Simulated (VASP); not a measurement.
# Ba2Y (Cm) in VASP: single point with PBE

Aim: the single point of Ba2Y with PBE.

Program: VASP 6.6.1. These are calculated values, not measurements. Logs are shortened: lines on timing, memory, paths and dates and some standing lists are left out, and cuts for length are marked.

## 1. The cell of the first run

Symmetry: Cm, No. 8, monoclinic system. Conventional cell: a = 14.586 Å, b = 4.000 Å, c = 8.808 Å, α = 90.00°, β = 101.31°, γ = 90.00°. Around Y (site symmetry m) lie 8 Ba at 3.66 to 4.02 Å and 4 Y at 4.00 to 4.04 Å. Y (site symmetry m) is surrounded by 8 Ba at 3.67 to 3.96 Å and 4 Y at 4.00 to 4.04 Å. Ba (site symmetry m) has 3 Y at 3.67 to 3.84 Å and 9 Ba at 3.83 to 4.08 Å as nearest neighbours. Ba (site symmetry m) is surrounded by 7 Ba at 3.59 to 4.08 Å and 5 Y at 3.79 to 4.02 Å. Ba (site symmetry m) has 4 Y at 3.66 to 3.96 Å and 8 Ba at 3.76 to 4.08 Å as nearest neighbours. Around Ba (site symmetry m) lie 8 Ba at 3.59 to 4.08 Å and 4 Y at 3.92 to 3.94 Å.

The cell comes from a database or a generator and needn't be the stable form of this composition.

## 2. Single point, PBE (Mg replaced by Ba, lengths x 1.188, strained and moved within the space group)

The input, INCAR:

```
PREC = Accurate
ENCUT = 520
EDIFF = 1E-6
ISMEAR = 0
SIGMA = 0.1
LREAL = False
LASPH = True
NELM = 100
ALGO = Normal
ISIF = 2
LWAVE = False
LCHARG = False
GGA = PE
NBANDS = 40
```

The input, KPOINTS:

```
regular mesh
0
Gamma
  6 6 2
```

The input, POSCAR:

```
Ba2Y
1.0
    7.2915064555     -1.9998666486      0.1383208474
    7.2915064555      1.9998666486      0.1383208474
   -1.8916456506      0.0000000000      8.6028179305
Y Ba
2 4
Direct
    0.3833659667      0.3833659667      0.2790184409
    0.0595551720      0.0595551720      0.6132439117
    0.0055523233      0.0055523233      0.0034229516
    0.6630722062      0.6630722062      0.3225804785
    0.3344176751      0.3344176751      0.6704339559
    0.7207046567      0.7207046567      0.9446332614
```

Potentials or basis: VASP PAW PBE potentials, release 64 (Y_sv, Ba_sv).

Run with:

```console
$ cat potpaw_PBE.64/Y_sv/POTCAR potpaw_PBE.64/Ba_sv/POTCAR > POTCAR
$ mpirun -np 1 vasp_std > vasp.out
```

OUTCAR:

```text
PREC = Accurate
   ENCUT = 520
   EDIFF = 1E-6
   ISMEAR = 0
   LREAL = False
   LASPH = True
   NELM = 100
   ISIF = 2
   GGA = PE

 ion  position               nearest neighbor table
   1  0.383  0.383  0.279-   5 3.66   3 3.84   3 3.84   4 3.87   4 3.87   6 3.94   6 3.94   4 4.02
                             2 4.04   2 4.04
   2  0.060  0.060  0.613-   3 3.67   4 3.79   4 3.79   6 3.92   6 3.92   5 3.94   5 3.96   5 3.96
                             1 4.04   1 4.04
   3  0.006  0.006  0.003-   2 3.67   4 3.83   4 3.83   6 3.84   6 3.84   1 3.84   1 3.84   5 4.00
                             5 4.00   6 4.08
   4  0.663  0.663  0.323-   6 3.59   2 3.79   2 3.79   3 3.83   3 3.83   1 3.87   1 3.87   1 4.02
                             5 4.08   5 4.08
   5  0.334  0.334  0.670-   1 3.66   6 3.76   6 3.76   2 3.94   2 3.96   2 3.96   3 4.00   3 4.00
                             4 4.08   4 4.08
   6  0.721  0.721  0.945-   4 3.59   5 3.76   5 3.76   3 3.84   3 3.84   2 3.92   2 3.92   1 3.94
                             1 3.94   3 4.08

  LATTYP: Found a base centered monoclinic cell.
 ALAT       =    14.5856366398
 B/A-ratio  =     0.2742241149
 C/A-ratio  =     0.6039048658
 COS(beta)  =    -0.1961934632

  Lattice vectors:

 A1 = (   7.2915064555,  -1.9998666486,   0.1383208474)
 A2 = (   7.2915064555,   1.9998666486,   0.1383208474)
 A3 = (  -1.8916456506,   0.0000000000,   8.6028179305)

Analysis of symmetry for initial positions (statically):
=====================================================================
 Subroutine PRICEL returns:
 Original cell was already a primitive cell.

 Routine SETGRP: Setting up the symmetry group for a
 base centered monoclinic supercell.

 Subroutine GETGRP returns: Found  2 space group operations
 (whereof  2 operations were pure point group operations)
 out of a pool of  4 trial point group operations.

The static configuration has the point symmetry C_1h.

Analysis of symmetry for dynamics (positions and initial velocities):
=====================================================================
 Subroutine PRICEL returns:
 Original cell was already a primitive cell.

 Routine SETGRP: Setting up the symmetry group for a
 base centered monoclinic supercell.

 Subroutine GETGRP returns: Found  2 space group operations
 (whereof  2 operations were pure point group operations)
 out of a pool of  4 trial point group operations.

The dynamic configuration has the point symmetry C_1h.

 Subroutine INISYM returns: Found  2 space group operations
 (whereof  2 operations are pure point group operations),
 and found     1 'primitive' translations

----------------------------------------------------------------------------------------

                                     Primitive cell

  volume of cell :     251.9398

  direct lattice vectors                    reciprocal lattice vectors
     7.291506456 -1.999866649  0.138320847     0.068288086 -0.250016670  0.015015645
     7.291506456  1.999866649  0.138320847     0.068288086  0.250016670  0.015015645
    -1.891645651  0.000000000  8.602817931    -0.002195947  0.000000000  0.115758122

  length of vectors
     7.562054328  7.562054328  8.808336938     0.259609452  0.259609452  0.115778949

  position of ions in fractional coordinates (direct lattice)
     0.383365967  0.383365967  0.279018441
     0.059555172  0.059555172  0.613243912
     0.005552323  0.005552323  0.003422952
     0.663072206  0.663072206  0.322580479
     0.334417675  0.334417675  0.670433956
     0.720704657  0.720704657  0.944633261

  ion indices of the primitive-cell ions
   primitive index   ion index
                 1           1
                 2           2
                 3           3
                 4           4
                 5           5
                 6           6

----------------------------------------------------------------------------------------

 KPOINTS: regular mesh

Automatic generation of k-mesh.
 Grid dimensions read from file:
 generate k-points for:    6    6    2

 Generating k-lattice:

  Cartesian coordinates                     Fractional coordinates (reciprocal lattice)
     0.011381348 -0.041669445  0.002502608     0.166666667 -0.000000000  0.000000000
     0.011381348  0.041669445  0.002502608    -0.000000000  0.166666667  0.000000000
    -0.001097973  0.000000000  0.057879061    -0.000000000 -0.000000000  0.500000000

  Length of vectors
     0.043268242  0.043268242  0.057889474

  Shift w.r.t. Gamma in fractional coordinates (k-lattice)
     0.000000000  0.000000000  0.000000000

 Subroutine IBZKPT returns following result:
 ===========================================

 Found     26 irreducible k-points:

 Following reciprocal coordinates:
            Coordinates               Weight
  0.000000  0.000000  0.000000      1.000000
  0.166667  0.000000  0.000000      4.000000
  0.333333  0.000000  0.000000      4.000000
  0.500000  0.000000  0.000000      2.000000
  0.166667  0.166667  0.000000      2.000000
  0.333333  0.166667  0.000000      4.000000
[... 16 lines left out ...]
  0.333333  0.333333  0.500000      2.000000
  0.500000  0.333333  0.500000      4.000000
 [... further k-points ...]
   k-points           NKPTS =     26   k-points in BZ     NKDIM =     26   number of bands    NBANDS=     40
   number of dos      NEDOS =    301   number of ions     NIONS =      6
   total plane-waves  NPLWV = 219520
   dimension x,y,z NGX =    56 NGY =   56 NGZ =   70
   dimension x,y,z NGXF=   112 NGYF=  112 NGZF=  140
   ions per type =               2   4
   NGX,Y,Z   is equivalent  to a cutoff of  12.31, 12.31, 13.21 a.u.
   NGXF,Y,Z  is equivalent  to a cutoff of  24.62, 24.62, 26.42 a.u.
 SYSTEM =  unknown system
   PREC   = accura    normal or accurate (medium, high low for compatibility)
   ISTART =      0    job   : 0-new  1-cont  2-samecut
   ICHARG =      2    charge: 1-file 2-atom 10-const
   ISPIN  =      1    spin polarized calculation?
   LNONCOLLINEAR =      F non collinear calculations
   LSORBIT =      F    spin-orbit coupling
   LASPH  =      T    aspherical Exc in radial PAW
   ENCUT  =  520.0 eV  38.22 Ry    6.18 a.u.  14.06 14.06 16.38*2*pi/ulx,y,z
   NELM   =    100;   NELMIN=  2; NELMDL= -5     # of ELM steps
   EDIFF  = 0.1E-05   stopping-criterion for ELM
   LREAL  =      F    real-space projection
   EDIFFG = 0.1E-04   stopping-criterion for IOM
   NSW    =      0    number of steps for IOM
   IBRION =     -1    ionic relax: 0-MD 1-quasi-New 2-CG
   NFREE  =      0    steps in history (QN), initial steepest desc. (CG)
   ISIF   =      2    stress and relaxation
   ISYM   =      2    0-nonsym 1-usesym 2-fastsym
   POTIM  = 0.5000    time-step for ionic-motion
   TEBEG  =    0.0;   TEEND  =   0.0 temperature during run
   PSTRESS=    0.0 pullay stress
   NELECT =      62.0000    total number of electrons
   NUPDOWN=      -1.0000    fix difference up-down
   EMIN   =  10.00;   EMAX   =-10.00  energy-range for DOS
   EFERMI =   0.00;   METHOD = LEGACY
   ISMEAR =     0;   SIGMA  =   0.10  broadening in eV -4-tet -1-fermi 0-gaus
   EFERMI_NEDOS =   21; number of points for ismear=-14 and -15
   IALGO  =     38    algorithm
   IMIX   =      4    mixing-type and parameters
     AMIX     =   0.40;   BMIX     =  1.00
     AMIX_MAG =   1.60;   BMIX_MAG =  1.00
  volume/ion in A,a.u.               =      41.99       283.36
  Fermi-wavevector in a.u.,A,eV,Ry     =   1.025903  1.938676 14.319828  1.052478
  Thomas-Fermi vector in A             =   2.159768
   LORBIT       =      0    0 simple, 1 ext, 2 COOP (PROOUT), +10 PAW based schemes
   GGA     = PE    functional components
   LHFCALC =     F    Hartree Fock is set to
   AEXX    =    0.0000 exact exchange contribution
   IVDW    =     0    specifies the selected vdW correction
   LEPSILON=     F    determine dielectric tensor
   LRPA    =     F    only Hartree local field effects (RPA)
 non-spin polarized calculation
 Gauss-broadening in eV      SIGMA  =   0.10
  energy-cutoff  :      520.00
  volume of cell :      251.94
 maximum number of plane-waves:      6831
   NGX = 29   NGY = 29   NGZ = 33

 number of electron      62.0000000 magnetization

 Free energy of the ion-electron system (eV)
  ---------------------------------------------------
  ext. energy  EPLUGINS =         0.00000000
  ---------------------------------------------------
  free energy    TOTEN  =       -18.47072723 eV

  energy without entropy =      -18.42533813  energy(sigma->0) =      -18.44803268

 E-fermi :   2.8093     XC(G=0):  -8.7255

 val. band max:        2.7914980256   @ k =  -0.3333   0.3333   0.5000
 cond. band min:       2.8188745538   @ k =   0.5000   0.0000   0.5000
 fundamental gap:      0.0273765282
 Fermi energy:         2.8092599591

 k-point     1 :       0.0000    0.0000    0.0000
  band No.  band energies     occupation
      1     -40.6420      2.00000
      2     -40.6367      2.00000
      3     -25.4561      2.00000
      4     -25.3276      2.00000
      5     -25.2801      2.00000
      6     -25.2175      2.00000
[... 32 lines left out ...]
     39       4.5715      0.00000
     40       4.7176      0.00000

 k-point     2 :       0.1667    0.0000    0.0000
  band No.  band energies     occupation
      1     -40.6406      2.00000
      2     -40.6358      2.00000
      3     -25.4288      2.00000
      4     -25.3197      2.00000
      5     -25.2731      2.00000
      6     -25.2056      2.00000
[... 32 lines left out ...]
     39       4.2932      0.00000
     40       4.5526      0.00000

 k-point     3 :       0.3333    0.0000    0.0000
  band No.  band energies     occupation
      1     -40.6377      2.00000
      2     -40.6339      2.00000
      3     -25.3647      2.00000
      4     -25.3035      2.00000
      5     -25.2684      2.00000
      6     -25.1812      2.00000
[... 853 lines left out ...]
  band No.  band energies     occupation
      1     -40.6420      2.00000
      2     -40.6367      2.00000
      3     -25.4248      2.00000
      4     -25.3744      2.00000
      5     -25.2752      2.00000
      6     -25.2081      2.00000
[... 32 lines left out ...]
     39       4.4565      0.00000
     40       4.5123      0.00000

 k-point    24 :       0.5000    0.3333    0.5000
  band No.  band energies     occupation
      1     -40.6406      2.00000
      2     -40.6358      2.00000
      3     -25.3934      2.00000
      4     -25.3655      2.00000
      5     -25.2711      2.00000
      6     -25.1983      2.00000
[... 32 lines left out ...]
     39       4.1406      0.00000
     40       4.3291      0.00000

 [... further k-points ...]
[... 5 lines left out ...]
  --------------------------------------------------------------------------------------
  -------------------------------------------------------------------------------------
  Total        3.3803251      2.4441999      5.0078814      0.0000000      0.0000000     -1.8430614
  in kB       21.4967210     15.5435596     31.8469459      0.0000000      0.0000000    -11.7207004
  external PRESSURE =      22.9624088 kB  Pullay stress =       0.0000000 kB

 VOLUME and BASIS-vectors are now :
 -----------------------------------------------------------------------------
  energy-cutoff  :      520.00
  volume of cell :      251.94
      direct lattice vectors                 reciprocal lattice vectors
     7.291506456 -1.999866649  0.138320847     0.068288086 -0.250016670  0.015015645
     7.291506456  1.999866649  0.138320847     0.068288086  0.250016670  0.015015645
    -1.891645651  0.000000000  8.602817931    -0.002195947  0.000000000  0.115758122

 POSITION                                       TOTAL-FORCE (eV/Angst)
 -----------------------------------------------------------------------------------
      5.06283      0.00000      2.50640         0.425781      0.000000      0.266465
     -0.29155      0.00000      5.29210        -0.392541      0.000000     -0.608913
      0.07449      0.00000      0.03098        -0.373498      0.000000      0.062558
      9.05938      0.00000      2.95853        -0.136645      0.000000      0.553515
      3.60859      0.00000      5.86014         0.229760      0.000000     -0.255850
      8.72313      0.00000      8.32588         0.247141      0.000000     -0.017775
 -----------------------------------------------------------------------------------
    total drift:                               -0.000108     -0.000000     -0.000337

  FREE ENERGIE OF THE ION-ELECTRON SYSTEM (eV)
  ---------------------------------------------------
  free  energy   TOTEN  =       -18.4707272327 eV

  energy  without entropy=      -18.4253381263  energy(sigma->0) =      -18.44803268
```

Run time: 14 min. Hardware: 1 thread of AMD EPYC 7R43 (Zen 3), shared host; peak memory 0.55 GiB.

What came out:

| Property | Result |
| --- | --- |
| Free energy | -18.4707 eV |
| Pressure | 2.3 GPa |
| Largest force | 0.724 eV/Å |
| Band gap on the k mesh | none (metal or under the smearing width) |

Forces on the atoms (eV/Å):
```
Y    0.426  0.000  0.266
Y   -0.393  0.000 -0.609
Ba  -0.373  0.000  0.063
Ba  -0.137  0.000  0.554
Ba   0.230  0.000 -0.256
Ba   0.247  0.000 -0.018
```

Caveat: the k mesh is coarse (spacing up to 0.36 Å⁻¹), so the values aren't converged. Spin-orbit coupling is left out, which matters for the levels of Ba.
